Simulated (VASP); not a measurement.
# LaAsRuO: cell size against the level of theory, part 3 of 4

How much does the cell of LaAsRuO depend on the functional? The start is a computed cell from the Materials Project.

VASP 6.6.1, plane waves and PAW; the level of theory is named at each step.

Still holding for the runs below: This run has no spin polarisation, although Ru can carry a moment. The k-mesh is coarse for a metal.

So far. Step 3 (Relaxation with PBEsol): It ends at 18.67 Å³/atom, -6.6 % from the start, with 0.04 GPa left. The conventional cell has a = 4.110 and c = 8.842 Å. Step 4 (Relaxation with PBE): It ends at 19.84 Å³/atom, -0.7 % from the start, with -0.02 GPa left. The conventional cell has a = 4.182 and c = 9.077 Å.

## Step 5: Relaxation with r2SCAN

This step: r2SCAN, no spin polarisation; plane waves and PAW (La, As, Ru_pv, O) (VASP 6.6.1).

r2SCAN adds the kinetic-energy density, costs more than a GGA and is run with LASPH.

Input file INCAR:

```
SYSTEM = LaAsRuO
PREC = Accurate
ENCUT = 560
EDIFF = 1E-06
NELM = 100
ISMEAR = -1
SIGMA = 0.05
LREAL = .FALSE.
ALGO = Normal
METAGGA = R2SCAN
LASPH = .TRUE.
NBANDS = 44
LORBIT = 11
LWAVE = .FALSE.
LCHARG = .FALSE.
KPAR = 8
IBRION = 2
NSW = 60
ISIF = 3
EDIFFG = -0.01
```

Input file POSCAR:

```
LaAsRuO
1.0
    4.1875720000      0.0000000000      0.0000000000
    0.0000000000      4.1875720000      0.0000000000
    0.0000000000      0.0000000000      9.1158540000
La As Ru O
2 2 2 2
Direct
    0.0000000000      0.5000000000      0.7898370000
    0.5000000000      0.0000000000      0.2101630000
    0.0000000000      0.5000000000      0.4451850000
    0.5000000000      0.0000000000      0.5548150000
    0.0000000000      0.0000000000      0.0000000000
    0.5000000000      0.5000000000      0.0000000000
    0.0000000000      0.0000000000      0.5000000000
    0.5000000000      0.5000000000      0.5000000000
```

Input file KPOINTS:

```
Automatic mesh
0
Gamma
6 6 3
0 0 0
```

PAW data sets: La, As, Ru_pv and O (PBE family, release 64).

Started as:

```sh
$ mpirun -np 8 vasp_std
```

The log of the run:

```text
[banner, memory and clock lines left out]
running    8 mpi-ranks, on    1 nodes
[...]
[... a notice as in an earlier step ...]

 [... a notice as in an earlier step ...]

 LDA part: xc-table for (None), standard interpolation
 POSCAR, INCAR and KPOINTS ok, starting setup
[...]
entering main loop
       N       E                     dE             d eps       ncg     rms          rms(c)
DAV:   1     0.882597279968E+03    0.88260E+03   -0.33752E+04  1936   0.249E+03
DAV:   2     0.377077381269E+02   -0.84489E+03   -0.81790E+03  2064   0.510E+02
DAV:   3    -0.138841877822E+03   -0.17655E+03   -0.17078E+03  2716   0.245E+02
DAV:   4    -0.175789367648E+03   -0.36947E+02   -0.35370E+02  3236   0.821E+01
[...]
DAV:  14    -0.153120001874E+03    0.20439E-04   -0.29396E-04  3312   0.944E-02    0.203E-02
DAV:  15    -0.153120009046E+03   -0.71722E-05   -0.47280E-05  2904   0.362E-02    0.953E-03
DAV:  16    -0.153120008680E+03    0.36645E-06   -0.52326E-06  2016   0.167E-02
   1 F= -.15312001E+03 E0= -.15309699E+03  d E =-.153120E+03
[... from here on, the cycles between the ionic steps are left out ...]
   2 F= -.15313850E+03 E0= -.15311971E+03  d E =-.184928E-01
   3 F= -.15314832E+03 E0= -.15312797E+03  d E =-.283118E-01
   4 F= -.15315235E+03 E0= -.15313305E+03  d E =-.402906E-02
   5 F= -.15315388E+03 E0= -.15313525E+03  d E =-.555965E-02
   6 F= -.15315388E+03 E0= -.15313523E+03  d E =-.556057E-02
   7 F= -.15315398E+03 E0= -.15313524E+03  d E =-.103334E-03
   8 F= -.15315398E+03 E0= -.15313525E+03  d E =-.102712E-03
   9 F= -.15315402E+03 E0= -.15313529E+03  d E =-.372215E-04
 trial-energy change:   -0.000037  1 .order   -0.000035   -0.000058   -0.000012
 step:   1.4220(harm=  1.4220)  dis= 0.00108  next Energy=  -153.154021 (dE=-0.369E-04)
 reached required accuracy - stopping structural energy minimisation
```

The job ended after 9.1 min (8 MPI ranks of Intel Xeon Platinum 8259CL at 2.50GHz (Skylake/Cascade Lake), shared host; peak memory 3.5 GiB).

Parts of OUTCAR (step 5):

```text
  Total        0.0069912      0.0069912     -0.0017661      0.0000000      0.0000000      0.0000000
  in kB        0.0720016      0.0720016     -0.0181892      0.0000000      0.0000000      0.0000000
  external PRESSURE =       0.0419380 kB  Pullay stress =       0.0000000 kB

 POSITION                                       TOTAL-FORCE (eV/Angst)
 -----------------------------------------------------------------------------------
      4.16369      2.08185      7.10757         0.000000     -0.000000      0.000377
      2.08185      4.16369      1.86600        -0.000000      0.000000     -0.000377
      4.16369      2.08185      3.98912         0.000000      0.000000     -0.009841
      2.08185     -0.00000      4.98445         0.000000     -0.000000      0.009841
      4.16369      4.16369      0.00000         0.000000      0.000000      0.000000
      2.08185      2.08185      8.97357         0.000000     -0.000000      0.000000
      4.16369     -0.00000      4.48678         0.000000     -0.000000      0.000000
      2.08185      2.08185      4.48678         0.000000      0.000000      0.000000
 -----------------------------------------------------------------------------------
    total drift:                                0.000000     -0.000000     -0.000000

  FREE ENERGIE OF THE ION-ELECTRON SYSTEM (eV)
  ---------------------------------------------------
  free  energy   TOTEN  =      -153.1540209942 eV

  energy  without entropy=     -153.1165678448  energy(sigma->0) =     -153.13529442

[... 2 parts as in an earlier step ...]

[... 2 further parts left out ...]
[key lines of the parts left out:]
E-fermi :   7.5578
```

Relaxation path:

```
step  energy less that of the first step (eV)  largest force (eV/Å)  pressure (GPa)  volume (Å³)
   1                                   0.0000                0.1986           -2.16       159.85
   2                                  -0.0185                0.1706            1.45       153.71
   3                                  -0.0283                0.1308            0.05       155.95
   4                                  -0.0323                0.0758            0.04       155.73
   5                                  -0.0339                0.0318            0.04       155.49
   6                                  -0.0339                0.0325            0.05       155.50
   7                                  -0.0340                0.0125           -0.07       155.66
   8                                  -0.0340                0.0129           -0.03       155.65
   9                                  -0.0340                0.0098            0.00       155.57
```

| conventional cell, symmetrised | before | after | change |
| --- | --- | --- | --- |
| a (Å) | 4.188 | 4.164 | -0.6 % |
| b (Å) | 4.188 | 4.164 | -0.6 % |
| c (Å) | 9.116 | 8.974 | -1.6 % |
| volume (Å³/atom) | 19.98 | 19.45 | -2.7 % |

The atoms that moved most (Å, as changes of fractional coordinates times the final cell):

```csv
atom,dx,dy,dz,length
La1,0.000,0.000,0.020,0.020
La2,0.000,0.000,-0.020,0.020
As4,0.000,0.000,0.006,0.006
As3,0.000,0.000,-0.006,0.006
```

The relaxed structure:

```xyz
8
Lattice="4.1637 0.0000 0.0000 0.0000 4.1637 0.0000 0.0000 0.0000 8.9736" Properties=species:S:1:pos:R:3 pbc="T T T"
La    0.0000    2.0818    7.1076
La    2.0818    0.0000    1.8660
As    0.0000    2.0818    3.9891
As    2.0818    0.0000    4.9845
Ru    0.0000    0.0000    0.0000
Ru    2.0818    2.0818    0.0000
O     0.0000    0.0000    4.4868
O     2.0818    2.0818    4.4868
```

It ends at 19.45 Å³/atom, -2.7 % from the start, with 0.00 GPa left. The conventional cell has a = 4.164 and c = 8.974 Å.

## Step 6: Relaxation with PBE + D3(BJ)

This step: PBE with D3(BJ), no spin polarisation; plane waves and PAW (La, As, Ru_pv, O) (VASP 6.6.1).

A dispersion term adds the long-range attraction that semilocal functionals lack. D3 with Becke-Johnson damping keeps a finite attraction at short range.

Changes to INCAR since step 5:

```diff
@@ -9,5 +9,6 @@
 ALGO = Normal
-METAGGA = R2SCAN
+GGA = PE
+IVDW = 12
+NBANDS = 44
 LASPH = .TRUE.
-NBANDS = 44
 LORBIT = 11
```

POSCAR is that of step 5.

KPOINTS is that of step 5.

Started as:

```sh
$ mpirun -np 8 vasp_std
```

The log of the run:

```text
[... set-up lines as in an earlier step ...]
 entering main loop
       N       E                     dE             d eps       ncg     rms          rms(c)
[... 16 cycles as in an earlier step ...]
   1 F= -.51666078E+02 E0= -.51642374E+02  d E =-.516661E+02
[... from here on, the cycles between the ionic steps are left out ...]
   2 F= -.51712171E+02 E0= -.51691736E+02  d E =-.460932E-01
   3 F= -.51720987E+02 E0= -.51699636E+02  d E =-.549094E-01
   4 F= -.51742997E+02 E0= -.51721759E+02  d E =-.220106E-01
   5 F= -.51767933E+02 E0= -.51745259E+02  d E =-.469456E-01
   6 F= -.51777736E+02 E0= -.51755455E+02  d E =-.980327E-02
   7 F= -.51779877E+02 E0= -.51757236E+02  d E =-.119449E-01
   8 F= -.51778577E+02 E0= -.51756321E+02  d E =0.130066E-02
   9 F= -.51780898E+02 E0= -.51758420E+02  d E =-.102020E-02
  10 F= -.51780897E+02 E0= -.51758421E+02  d E =-.101974E-02
  11 F= -.51780314E+02 E0= -.51757952E+02  d E =-.436487E-03
  12 F= -.51780897E+02 E0= -.51758430E+02  d E =-.101962E-02
  13 F= -.51780894E+02 E0= -.51758176E+02  d E =0.270882E-05
  14 F= -.51780948E+02 E0= -.51758364E+02  d E =-.507708E-04
  15 F= -.51780990E+02 E0= -.51758338E+02  d E =-.417925E-04
 trial-energy change:   -0.000042  1 .order   -0.000043   -0.000081   -0.000005
 step:   1.4293(harm=  1.4293)  dis= 0.00160  next Energy=   -51.780991 (dE=-0.428E-04)
 reached required accuracy - stopping structural energy minimisation
```

The job ended after 6.3 min (8 MPI ranks; peak memory 3.5 GiB; 50 min of CPU time).

OUTCAR, selected parts (step 6):

```text
 Edisp (eV)   -3.00697

 Edisp (eV)   -3.00771

  Total       0.02007     0.02007     0.03001     0.00000     0.00000     0.00000
  in kB       0.21374     0.21374     0.31956     0.00000     0.00000     0.00000
  external pressure =        0.25 kB  Pullay stress =        0.00 kB

 POSITION                                       TOTAL-FORCE (eV/Angst)
 -----------------------------------------------------------------------------------
      0.00000      2.06920      6.90861        -0.000000      0.000000     -0.001622
      2.06920     -0.00000      1.87656         0.000000     -0.000000      0.001622
      0.00000      2.06920      3.78456         0.000000     -0.000000      0.001637
      2.06920     -0.00000      5.00062         0.000000      0.000000     -0.001637
      4.13839      0.00000      0.00000         0.000000      0.000000     -0.000000
      2.06920      2.06920     -0.00000        -0.000000     -0.000000     -0.000000
      4.13839     -0.00000      4.39259         0.000000     -0.000000     -0.000000
      2.06920      2.06920      4.39259         0.000000      0.000000     -0.000000
 -----------------------------------------------------------------------------------
    total drift:                                0.000000     -0.000000     -0.000000

  FREE ENERGIE OF THE ION-ELECTRON SYSTEM (eV)
  ---------------------------------------------------
  free  energy   TOTEN  =       -51.7809896001 eV

  energy  without entropy=      -51.7356861013  energy(sigma->0) =      -51.75833785

[... 2 parts as in an earlier step ...]

[... 2 further parts left out ...]
[key lines of the parts left out:]
E-fermi :   8.0024
```

It ends at 18.81 Å³/atom, -5.9 % from the start, with 0.02 GPa left. The conventional cell has a = 4.138 and c = 8.785 Å. Against plain PBE, the dispersion term moves a by -1.0 % and c by -3.2 %.

## Step 7: Relaxation with r2SCAN + rVV10

This step: r2SCAN with rVV10, no spin polarisation; plane waves and PAW (La, As, Ru_pv, O) (VASP 6.6.1).

LUSE_VDW switches on a nonlocal correlation term for dispersion.

Changes to INCAR since step 6:

```diff
@@ -9,6 +9,9 @@
 ALGO = Normal
-GGA = PE
-IVDW = 12
+METAGGA = R2SCAN
+LUSE_VDW = .TRUE.
+IVDW_NL = 2
+BPARAM = 11.95
+CPARAM = 0.0093
+LASPH = .TRUE.
 NBANDS = 44
-LASPH = .TRUE.
 LORBIT = 11
```

POSCAR is that of step 6.

KPOINTS is that of step 6.

Started as:

```sh
$ mpirun -np 8 vasp_std
```

The log of the run:

```text
[banner, memory and clock lines left out]
running    8 mpi-ranks, on    1 nodes
[...]
[... a notice as in an earlier step ...]

|                                                                             |
|               ----> ADVICE to this user running VASP <----                  |
|                                                                             |
|     You have switched on vdW-DFT.                                           |
|     This routine was written and supplied by Jiri Klimes. We recommend      |
|     that you carefully read and cite the following publications:            |
|       J. Klimes, D.R. Bowler, A. Michelides                                 |
|          J. Phys.: Cond Matt. 22 022201 (2010)                              |
|       J. Klimes, D.R. Bowler, A. Michelides                                 |
|          Phys. Rev. B. 83, 195131 (2011)                                    |
|     and references therein.                                                 |
[...]
Total rVV10 correction in eV:      1.5613070    77.9610029
Total rVV10 correction in eV:      1.5613070    77.9610029
Total rVV10 correction in eV:      1.5613070    77.9610029
Total rVV10 correction in eV:      1.5613070    77.9610029
Total rVV10 correction in eV:      1.5613070    77.9610029
Total rVV10 correction in eV:      1.5613070    77.9610029
Total rVV10 correction in eV:      1.5613070    77.9610029
   1 F= -.15155627E+03 E0= -.15153313E+03  d E =-.151556E+03
[... from here on, the cycles between the ionic steps are left out ...]
   2 F= -.15158932E+03 E0= -.15157136E+03  d E =-.330505E-01
   3 F= -.15161135E+03 E0= -.15159143E+03  d E =-.550789E-01
   4 F= -.15161868E+03 E0= -.15159971E+03  d E =-.733060E-02
   5 F= -.15162242E+03 E0= -.15160393E+03  d E =-.110767E-01
   6 F= -.15162363E+03 E0= -.15160494E+03  d E =-.120101E-02
   7 F= -.15162418E+03 E0= -.15160521E+03  d E =-.175133E-02
   8 F= -.15162474E+03 E0= -.15160576E+03  d E =-.562134E-03
   9 F= -.15162474E+03 E0= -.15160576E+03  d E =-.561248E-03
  10 F= -.15162482E+03 E0= -.15160578E+03  d E =-.803857E-04
 trial-energy change:   -0.000080  1 .order   -0.000076   -0.000098   -0.000054
 step:   1.4329(harm=  1.9841)  dis= 0.00226  next Energy=  -151.624836 (dE=-0.982E-04)
 reached required accuracy - stopping structural energy minimisation
```

It took 28 min on 8 MPI ranks; peak memory 5.5 GiB.

From OUTCAR (step 7):

```text
  Total        0.0644779      0.0644779     -0.0216199      0.0000000     -0.0000000      0.0000000
  in kB        0.6755166      0.6755166     -0.2265058      0.0000000     -0.0000000      0.0000000
  external PRESSURE =       0.3748425 kB  Pullay stress =       0.0000000 kB

 POSITION                                       TOTAL-FORCE (eV/Angst)
 -----------------------------------------------------------------------------------
      4.14700      2.07350      7.02818        -0.000000      0.000000     -0.009712
      2.07350     -0.00000      1.86421        -0.000000     -0.000000      0.009712
      4.14700      2.07350      3.92253        -0.000000      0.000000     -0.004031
      2.07350     -0.00000      4.96985        -0.000000     -0.000000      0.004031
      0.00000      0.00000      0.00000        -0.000000     -0.000000      0.000000
      2.07350      2.07350      0.00000        -0.000000      0.000000      0.000000
      0.00000     -0.00000      4.44619        -0.000000     -0.000000      0.000000
      2.07350      2.07350      4.44619         0.000000      0.000000      0.000000
 -----------------------------------------------------------------------------------
    total drift:                                0.000000     -0.000000     -0.000000

  FREE ENERGIE OF THE ION-ELECTRON SYSTEM (eV)
  ---------------------------------------------------
  free  energy   TOTEN  =      -151.6248177372 eV

  energy  without entropy=     -151.5867403473  energy(sigma->0) =     -151.60577904

[... 2 parts as in an earlier step ...]

[... 2 further parts left out ...]
[key lines of the parts left out:]
E-fermi :   7.7431
```

It ends at 19.12 Å³/atom, -4.3 % from the start, with 0.04 GPa left. The conventional cell has a = 4.147 and c = 8.892 Å. Against plain r2SCAN, the dispersion term moves a by -0.4 % and c by -0.9 %.

## Step 8: Relaxation with r2SCAN + D4

This step: r2SCAN with D4, no spin polarisation; plane waves and PAW (La, As, Ru_pv, O) (VASP 6.6.1).

D4 lets the coefficients depend on atomic charges too.

Changes to INCAR since step 7:

```diff
@@ -10,6 +10,7 @@
 METAGGA = R2SCAN
-LUSE_VDW = .TRUE.
-IVDW_NL = 2
-BPARAM = 11.95
-CPARAM = 0.0093
+IVDW = 13
+VDW_S6 = 1
+VDW_S8 = 0.6018749
+VDW_A1 = 0.51559235
+VDW_A2 = 5.77342911
 LASPH = .TRUE.
```

POSCAR is that of step 7.

KPOINTS is that of step 7.

Started as:

```sh
$ mpirun -np 8 vasp_std
```

The log of the run:

```text
[... set-up lines as in an earlier step ...]
 entering main loop
       N       E                     dE             d eps       ncg     rms          rms(c)
[... 16 cycles as in an earlier step ...]
   1 F= -.15400857E+03 E0= -.15398556E+03  d E =-.154009E+03
[... from here on, the cycles between the ionic steps are left out ...]
   2 F= -.15404155E+03 E0= -.15402391E+03  d E =-.329730E-01
   3 F= -.15406158E+03 E0= -.15404204E+03  d E =-.530103E-01
   4 F= -.15406831E+03 E0= -.15404978E+03  d E =-.672536E-02
   5 F= -.15407084E+03 E0= -.15405262E+03  d E =-.925998E-02
   6 F= -.15407138E+03 E0= -.15405304E+03  d E =-.540448E-03
   7 F= -.15407152E+03 E0= -.15405305E+03  d E =-.673088E-03
   8 F= -.15407183E+03 E0= -.15405335E+03  d E =-.313332E-03
   9 F= -.15407190E+03 E0= -.15405341E+03  d E =-.383275E-03
  10 F= -.15407189E+03 E0= -.15405339E+03  d E =-.369080E-03
  11 F= -.15407192E+03 E0= -.15405343E+03  d E =-.405465E-03
  12 F= -.15407192E+03 E0= -.15405343E+03  d E =-.403792E-03
  13 F= -.15407190E+03 E0= -.15405341E+03  d E =-.386281E-03
  14 F= -.15407191E+03 E0= -.15405342E+03  d E =-.395584E-03
  15 F= -.15407197E+03 E0= -.15405346E+03  d E =-.545325E-04
  16 F= -.15407198E+03 E0= -.15405347E+03  d E =-.716373E-04
  17 F= -.15407201E+03 E0= -.15405348E+03  d E =-.941076E-04
[...]
reached required accuracy - stopping structural energy minimisation
```

Run time: 14 min. Hardware: 8 MPI ranks; peak memory 3.6 GiB; 1.9 h of CPU time.

OUTCAR, selected parts (step 8):

```text
  Edisp (eV):   -0.92369

  Total       0.02957     0.02957    -0.02251     0.00000     0.00000     0.00000
  in kB       0.30872     0.30872    -0.23507     0.00000     0.00000     0.00000
  external pressure =        0.13 kB  Pullay stress =        0.00 kB

 POSITION                                       TOTAL-FORCE (eV/Angst)
 -----------------------------------------------------------------------------------
      0.00000      2.07581      7.04272        -0.000000     -0.000000     -0.004471
      2.07581      0.00000      1.85957         0.000000      0.000000      0.004471
      0.00000      2.07581      3.93966        -0.000000      0.000000      0.003375
      2.07581      0.00000      4.96263         0.000000     -0.000000     -0.003375
      0.00000      0.00000      0.00000        -0.000000      0.000000     -0.000000
      2.07581      2.07581     -0.00000        -0.000000      0.000000     -0.000000
      0.00000      0.00000      4.45115        -0.000000      0.000000     -0.000000
      2.07581      2.07581      4.45115         0.000000     -0.000000     -0.000000
 -----------------------------------------------------------------------------------
    total drift:                                0.000000     -0.000000     -0.000000

  FREE ENERGIE OF THE ION-ELECTRON SYSTEM (eV)
  ---------------------------------------------------
  free  energy   TOTEN  =      -154.0720066013 eV

  energy  without entropy=     -154.0349596512  energy(sigma->0) =     -154.05348313

[... 2 parts as in an earlier step ...]

[... 2 further parts left out ...]
[key lines of the parts left out:]
E-fermi :   7.7194
```

It ends at 19.18 Å³/atom, -4.0 % from the start, with 0.01 GPa left. The conventional cell has a = 4.152 and c = 8.902 Å. Against plain r2SCAN, the dispersion term moves a by -0.3 % and c by -0.8 %.

(Continued in part 4 of 4.)

[Lines on the potential files, build, host, timing and source positions are cut from VASP's logs without a mark.]

[Logs are printed without paths, hosts, clocks, repeated set-up lines and the standing remarks that a program may print on its own settings, such as how far it seeks lower states.]

[Hosts, paths, dates, database ids (printed as entryN), source tags and the programs' standing remarks are cut or masked in the printed files.]

[A measured line is paired with the nearest computed mode of its activity, which favours agreement.]

[In band tables of VASP the shares of atoms and orbitals are scaled to a sum of 1 inside the atoms' spheres.]
